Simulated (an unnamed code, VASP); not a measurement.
# Al36N37 (start site: N_i (6-fold void)) in two plane-wave programs, part 2 of 4

One calculation is typed for both programs; each brings its own data sets. How far apart do they land? Of the first pair: The structure shown is the start of the unnamed-code relaxation below; VASP solves that cell, so the two are compared at the walk's first step.

VASP 6.6.1 and the unnamed code.

So far: Starting point; the unnamed code: relaxation, PBEsol.

## 3. VASP: single point, PBEsol, start cell, pair 1

Level of this step: PBEsol; plane waves and PAW (Al, N) (VASP).

The same cell, functional and mesh now go to VASP, with its own data sets.

Lines of VASP's logs that name or quote its potential files are left out.

INCAR reads:

```
SYSTEM = Al36N37
PREC = Accurate
ENCUT = 520
EDIFF = 1E-06
NELM = 120
ISMEAR = 0
SIGMA = 0.01
LREAL = Auto
ALGO = Normal
GGA = PS
NELECT = 296
NBANDS = 200
LORBIT = 11
LWAVE = .FALSE.
LCHARG = .FALSE.
ISIF = 2
ISYM = 0
LASPH = .TRUE.
GGA_COMPAT = .FALSE.
EFERMI = MIDGAP
NCORE = 2
```

POSCAR reads:

```
Al36N37
1.0
    9.3449670082      0.0000000862      0.0000000000
   -4.6724835787      8.0929787835      0.0000000000
    0.0000000000      0.0000000000      9.9778324024
Al N
36 37
Direct
    0.2222221766      0.1111111254      0.2495607162
    0.1111111290      0.2222222544      0.4995608063
    0.2222221766      0.1111111254      0.7495607962
    0.1111111290      0.2222222544      0.9995607861
    0.2222221962      0.4444443853      0.2495607162
    0.1111110416      0.5555555143      0.4995608063
    0.2222221962      0.4444443853      0.7495607962
    0.1111110416      0.5555555143      0.9995607861
    0.2222221706      0.7777777688      0.2495607162
    0.1111111229      0.8888888978      0.4995608063
    0.2222221706      0.7777777688      0.7495607962
    0.1111111229      0.8888888978      0.9995607861
    0.5555555079      0.1111111219      0.2495607162
    0.4444444603      0.2222222509      0.4995608063
    0.5555555079      0.1111111219      0.7495607962
    0.4444444603      0.2222222509      0.9995607861
    0.5545586715      0.4488915700      0.2512936577
    0.4405423608      0.5568068424      0.5020302805
    0.5555555893      0.4444445053      0.7495607962
    0.4444443728      0.5555555108      0.9995607861
    0.5595893918      0.7757506994      0.2498078640
    0.4444444542      0.8888888942      0.4995608063
    0.5555555018      0.7777777652      0.7495607962
    0.4444444542      0.8888888942      0.9995607861
    0.8888888392      0.1111111184      0.2495607162
    0.7777777915      0.2222222473      0.4995608063
    0.8888888392      0.1111111184      0.7495607962
    0.7777777915      0.2222222473      0.9995607861
    0.8888889205      0.4444445018      0.2495607162
    0.7731057479      0.5558090604      0.4973541146
    0.8888889205      0.4444445018      0.7495607962
    0.7777777041      0.5555555072      0.9995607861
    0.8924972572      0.7837372484      0.2483776937
    0.7783555044      0.8933374381      0.4964440973
    0.8888888331      0.7777777617      0.7495607962
    0.7777777855      0.8888888907      0.9995607861
    0.2222221766      0.1111111254      0.4404392480
    0.1111111290      0.2222222544      0.1904392581
    0.2222221766      0.1111111254      0.9404392278
    0.1111111290      0.2222222544      0.6904392379
    0.2222221962      0.4444443853      0.4404392480
    0.1111110416      0.5555555143      0.1904392581
    0.2222221962      0.4444443853      0.9404392278
    0.1111110416      0.5555555143      0.6904392379
    0.2222221706      0.7777777688      0.4404392480
    0.1111111229      0.8888888978      0.1904392581
    0.2222221706      0.7777777688      0.9404392278
    0.1111111229      0.8888888978      0.6904392379
    0.5555555079      0.1111111219      0.4404392480
    0.4444444603      0.2222222509      0.1904392581
    0.5555555079      0.1111111219      0.9404392278
    0.4444444603      0.2222222509      0.6904392379
    0.5557118517      0.4456454229      0.4355413906
    0.4406759261      0.5575882605      0.1889191885
    0.5555555893      0.4444445053      0.9404392278
    0.4444443728      0.5555555108      0.6904392379
    0.5571548714      0.7755134568      0.4443371888
    0.4444444542      0.8888888942      0.1904392581
    0.5555555018      0.7777777652      0.9404392278
    0.4444444542      0.8888888942      0.6904392379
    0.8888888392      0.1111111184      0.4404392480
    0.7777777915      0.2222222473      0.1904392581
    0.8888888392      0.1111111184      0.9404392278
    0.7777777915      0.2222222473      0.6904392379
    0.8888889205      0.4444445018      0.4404392480
    0.7787326923      0.5580991936      0.1949962599
    0.8888889205      0.4444445018      0.9404392278
    0.7777777041      0.5555555072      0.6904392379
    0.8921229948      0.7834233961      0.4424378785
    0.7823629419      0.8904745861      0.1871464587
    0.8888888331      0.7777777617      0.9404392278
    0.7777777855      0.8888888907      0.6904392379
    0.6647885568      0.6638602530      0.3494419288
```

KPOINTS reads:

```
Points of the shifted mesh
1
Reciprocal
 0.2500000000  0.2500000000  0.2500000000 1
```

Potentials, in the order of the species: Al and N (PBE family, release 64).

The run is started by

```bash
> mpirun -np 8 vasp_std
```

Numbers of over 12 decimals in the logs are rounded to 6 here.

What it wrote:

```text
[banner, memory and clock lines left out]
running    8 mpi-ranks, on    1 nodes
[...]
|                                                                             |
|               ----> ADVICE to this user running VASP <----                  |
|                                                                             |
|     You enforced a specific xc type in the INCAR file but a different       |
|     [... a line on the potential file left out ...]
|     I HOPE YOU KNOW WHAT YOU ARE DOING!                                     |
|                                                                             |

 LDA part: xc-table for (Slater+PW92), standard interpolation
 POSCAR, INCAR and KPOINTS ok, starting setup
[...]
entering main loop
       N       E                     dE             d eps       ncg     rms          rms(c)
DAV:   1     0.127274960035E+04    0.12727E+04   -0.13834E+05   400   0.134E+03
DAV:   2    -0.485979149987E+03   -0.17587E+04   -0.16870E+04   496   0.274E+02
DAV:   3    -0.621662263190E+03   -0.13568E+03   -0.13450E+03   480   0.798E+01
DAV:   4    -0.623934499745E+03   -0.22722E+01   -0.22642E+01   480   0.108E+01
DAV:   5    -0.623978172416E+03   -0.43673E-01   -0.43625E-01   488   0.147E+00BRMIX: very serious problems
 the old and the new charge density differ
 old charge density:   293.00000 new  296.00000
    0.516E+01
DAV:   6    -0.536650577135E+03    0.87328E+02   -0.36454E+02   472   0.357E+01    0.221E+01
DAV:   7    -0.540973537879E+03   -0.43230E+01   -0.86557E+01   504   0.136E+01    0.162E+01
DAV:   8    -0.535836228553E+03    0.51373E+01   -0.87143E+00   464   0.745E+00    0.107E+01
DAV:   9    -0.542535719218E+03   -0.66995E+01   -0.93405E+01   544   0.115E+01    0.189E+01
[...]
DAV:  24    -0.534733910328E+03    0.14426E-05   -0.78426E-06   376   0.623E-03    0.117E-02
DAV:  25    -0.534733909173E+03    0.11550E-05   -0.64676E-06   408   0.484E-03    0.449E-03
DAV:  26    -0.534733909092E+03    0.81189E-07   -0.12993E-06   288   0.315E-03
   1 F= -.53473391E+03 E0= -.53473391E+03  d E =-.369309-165
```

OUTCAR, selected parts (step 3):

```text
  FREE ENERGIE OF THE ION-ELECTRON SYSTEM (eV)
  ---------------------------------------------------
  free  energy   TOTEN  =      -534.7339090921 eV

  energy  without entropy=     -534.7339090921  energy(sigma->0) =     -534.73390909
```

The cell is charged against a uniform background. The PAW data sets were made with PBE, which is usual practice but a small mismatch for other functionals.

## 4. Differences

Known differences besides the potentials themselves: fixed occupations in the unnamed code, narrow Gaussian smearing in VASP; the cutoff is 420 eV in the unnamed code and 520 eV in VASP (PREC = Accurate, projectors in real space); the unnamed code makes its cores anew for this functional, VASP keeps those of its PBE data sets. Total energies have different zeros and are not compared.

Forces on 10 of the 73 atoms, those with the largest forces and the largest differences (eV/Å; atoms numbered as in POSCAR):

```
atom         unnamed x, y, z            VASP x, y, z
Al17     0.237, 2.492, 0.670     0.233, 2.467, 0.648
Al21    2.165, -1.196, 1.719    2.145, -1.183, 1.707
Al33   -2.445, -2.189, 2.109   -2.431, -2.184, 2.102
 N53   -0.721, -5.948, 4.191   -0.727, -5.944, 4.199
 N54  -1.719, -1.551, -2.405  -1.715, -1.553, -2.406
 N57    -4.803, 2.955, 2.166    -4.802, 2.956, 2.159
 N66   2.180, -1.352, -2.982   2.178, -1.352, -2.986
 N69     4.343, 2.425, 2.430     4.336, 2.417, 2.425
 N70   -0.526, 2.560, -1.953   -0.529, 2.560, -1.949
 N73   -0.019, 1.052, -2.629   -0.013, 1.058, -2.595
```

The forces differ by 5.3 meV/Å r.m.s., which is 0.5 % of the r.m.s. force of 1.033 eV/Å (both taken over all components). The cell carries a charge of -3 e against a uniform background, so its pressure also hangs on how the neutralising background is counted, and in a defect's cell a gap may be the spacing between its levels.

## 5. The unnamed code: relaxation, PBEsol

The two programs are compared at the cell with which this relaxation starts, whose forces are those of its first step.

The structure compared here is the start of the unnamed-code relaxation; VASP solves that cell, so the two are compared at the walk's first step.

input.yaml reads:

```yaml
crystal:
  lattice:
    - [9.3449670082, 8.62e-08, 0.0]
    - [-4.6724835787, 8.0929787835, 0.0]
    - [0.0, 0.0, 9.9778324024]
  atoms:
    - { symbol: Al, position: [0.2237806506, 0.1099613222, 0.2486233255] }
    - { symbol: Al, position: [0.1108008588, 0.2176910597, 0.499372768] }
    - { symbol: "N", position: [0.2226408724, 0.1086346514, 0.4402388048] }
    - { symbol: "N", position: [0.1130425086, 0.2216076011, 0.1892514588] }
    - { symbol: Al, position: [0.224266518, 0.1110916211, 0.7507856788] }
    - { symbol: Al, position: [0.1135132994, 0.2230716211, 0.999531476] }
    - { symbol: "N", position: [0.2242794944, 0.1116234774, 0.9404937937] }
    - { symbol: "N", position: [0.1130040536, 0.2207704043, 0.6903383742] }
    - { symbol: Al, position: [0.2254510823, 0.4446350428, 0.250602671] }
    - { symbol: Al, position: [0.1167294441, 0.5555958244, 0.4965800369] }
    - { symbol: "N", position: [0.2151764699, 0.4308370384, 0.4396165977] }
    - { symbol: "N", position: [0.1143673625, 0.5560087682, 0.1903670797] }
    - { symbol: Al, position: [0.2248423869, 0.4446958529, 0.7468400937] }
    - { symbol: Al, position: [0.1140291654, 0.5560434548, 0.999857487] }
    - { symbol: "N", position: [0.2236378349, 0.4445615432, 0.9375692649] }
    - { symbol: "N", position: [0.1141831892, 0.5559418723, 0.688662358] }
    - { symbol: Al, position: [0.2283299849, 0.7794615268, 0.2504884436] }
    - { symbol: Al, position: [0.1136064303, 0.8889657059, 0.501347143] }
    - { symbol: "N", position: [0.2133588211, 0.777725309, 0.4400843343] }
    - { symbol: "N", position: [0.1129809589, 0.8880533408, 0.189127182] }
    - { symbol: Al, position: [0.223261008, 0.7769155248, 0.7503091079] }
    - { symbol: Al, position: [0.1130703545, 0.8888306014, 1.0002553126] }
    - { symbol: "N", position: [0.22366694, 0.7778046683, 0.9394926456] }
    - { symbol: "N", position: [0.1137876276, 0.8894611214, 0.6921542559] }
    - { symbol: Al, position: [0.5569865286, 0.109836297, 0.2480370141] }
    - { symbol: Al, position: [0.4440473805, 0.217580691, 0.4996853545] }
    - { symbol: "N", position: [0.5567894186, 0.1103661908, 0.4398163593] }
    - { symbol: "N", position: [0.4465756941, 0.2217992347, 0.1892708187] }
    - { symbol: Al, position: [0.5591948599, 0.1137352632, 0.7504791198] }
    - { symbol: Al, position: [0.4469223281, 0.2231776741, 0.9996031882] }
    - { symbol: "N", position: [0.559300176, 0.1139536954, 0.9393469009] }
    - { symbol: "N", position: [0.445471167, 0.220669448, 0.6905679433] }
    - { symbol: Al, position: [0.5569517536, 0.4448481331, 0.2511239432] }
    - { symbol: Al, position: [0.4437527579, 0.5490925754, 0.4940990935] }
    - { symbol: "N", position: [0.5536590256, 0.4302027958, 0.4400274665] }
    - { symbol: "N", position: [0.4441008528, 0.5503540101, 0.184683997] }
    - { symbol: Al, position: [0.5575839639, 0.4447426575, 0.7467796498] }
    - { symbol: Al, position: [0.4462911537, 0.5551426674, 0.9969673153] }
    - { symbol: "N", position: [0.5580153854, 0.444640463, 0.9375395627] }
    - { symbol: "N", position: [0.4465406595, 0.5550646037, 0.6870540338] }
    - { symbol: Al, position: [0.5552250297, 0.7728578253, 0.2495181548] }
    - { symbol: Al, position: [0.4304914407, 0.8950855544, 0.5046276803] }
    - { symbol: "N", position: [0.4615080346, 0.7450576797, 0.4235290879] }
    - { symbol: "N", position: [0.4485519048, 0.8918269606, 0.1835170096] }
    - { symbol: Al, position: [0.5573438825, 0.7772621149, 0.7455029757] }
    - { symbol: Al, position: [0.4475527812, 0.8901600335, 0.9965433291] }
    - { symbol: "N", position: [0.5573070621, 0.7777853, 0.9360539052] }
    - { symbol: "N", position: [0.4465251542, 0.8915989845, 0.692845827] }
    - { symbol: Al, position: [0.8901034653, 0.1097920494, 0.2479353201] }
    - { symbol: Al, position: [0.7792420093, 0.221417381, 0.4983500831] }
    - { symbol: "N", position: [0.8894640876, 0.109588231, 0.4398910885] }
    - { symbol: "N", position: [0.7808543073, 0.2237272719, 0.1904563808] }
    - { symbol: Al, position: [0.8918515657, 0.1133831875, 0.7501496297] }
    - { symbol: Al, position: [0.7807104703, 0.2239878552, 0.9999996233] }
    - { symbol: "N", position: [0.8915066578, 0.113664684, 0.9391781783] }
    - { symbol: "N", position: [0.7803565428, 0.2228939946, 0.6894129556] }
    - { symbol: Al, position: [0.8918899477, 0.4460760529, 0.2506325566] }
    - { symbol: Al, position: [0.7770280526, 0.555155208, 0.4966926788] }
    - { symbol: "N", position: [0.8907884066, 0.4434401694, 0.4406082889] }
    - { symbol: "N", position: [0.7797744728, 0.5558588695, 0.19037196] }
    - { symbol: Al, position: [0.8918233149, 0.4457451843, 0.7477180448] }
    - { symbol: Al, position: [0.779423084, 0.555984442, 0.9998456712] }
    - { symbol: "N", position: [0.8916499031, 0.4459843945, 0.9393219397] }
    - { symbol: "N", position: [0.7799913228, 0.5558199513, 0.6887910918] }
    - { symbol: Al, position: [0.8887029035, 0.7792190322, 0.2505810423] }
    - { symbol: Al, position: [0.8020292196, 0.8938138011, 0.5039013105] }
    - { symbol: "N", position: [0.9026926159, 0.7774884979, 0.4400579738] }
    - { symbol: "N", position: [0.7812112646, 0.8917909188, 0.1836517313] }
    - { symbol: Al, position: [0.8911781925, 0.776817543, 0.7501906927] }
    - { symbol: Al, position: [0.7798268287, 0.8900534914, 0.9966316722] }
    - { symbol: "N", position: [0.8909375491, 0.7777357909, 0.9394817229] }
    - { symbol: "N", position: [0.7829178641, 0.8913478113, 0.6922628773] }
    - { symbol: "N", position: [0.621748836, 0.7413217133, 0.4228040061] }
total_charge: 1
basis:
  ecutwfc: 420
  xc_grid: 2
hamiltonian:
  xc: pbesol
  pseudopotentials: { kind: paw, paw: { folder: soft_1 }, xc_functional: pbe }
kpoints:
  mp_grid: { grid: [1, 1, 1], shift: [0.25, 0.25, 0.25] }
scf:
  occupations: { method: fermi_dirac, width: 0.01 }
  max_iter: 200
output:
  forces: true
  eigenvalues: unsolved
  write_density: true
  write_potential: true
  volumetric_format: npy
relax:
  f_tol: 0.02
  max_steps: 70
```

The run is started by

```bash
> dft run input.yaml --threads 8 --pin off --max-ram 16015MiB --backend cpu --events-out ev --progress --plain --runs-dir out
```

What it wrote:

```text
[...]
Crystal: 73 atoms, lattice volume = 754.610 Å³
Basis set: ecut = 420 eV, 14781 PW (Γ), exchange–correlation on 128×128×144 points (8 copies of the dense FFT grid, shifted against one another)
Bands: 219, of which v1, the nominal top of the filled ones, is band 146 counted from 1 (145 counted from 0)
Symmetry: 1 space group operations
[...]
k-points: 1
[...]
- { symbol: N, position: [0.222343, 0.443524, 0.938390] }
    - { symbol: N, position: [0.112956, 0.555504, 0.689468] }
[...]
- { symbol: Al, position: [0.891111, 0.778211, 0.249286] }
    - { symbol: Al, position: [0.809851, 0.898382, 0.509682] }
[...]
- { symbol: N, position: [0.782251, 0.890484, 0.184416] }
    - { symbol: Al, position: [0.892660, 0.776119, 0.751927] }
    - { symbol: Al, position: [0.782378, 0.890225, 0.995210] }
    - { symbol: N, position: [0.891615, 0.777231, 0.940391] }
    - { symbol: N, position: [0.781547, 0.889379, 0.694021] }
    - { symbol: N, position: [0.618356, 0.762601, 0.412800] }
[...]
```

The job ended after 38 s (8 threads of Arm Neoverse V2, shared host; peak memory 1.2 GiB).

(Part 2 of 4 ends here.)

[Lines on the potential files, build, host, timing and source positions are cut from VASP's logs without a mark.]

[Logs are printed without paths, hosts, clocks, repeated set-up lines and the standing remarks that a program may print on its own settings, such as how far it seeks lower states.]

[Hosts, paths, dates, database ids (printed as entryN), source tags and the programs' standing remarks are cut or masked in the printed files.]

[VASP runs that did not converge can be left out without a line of their own.]
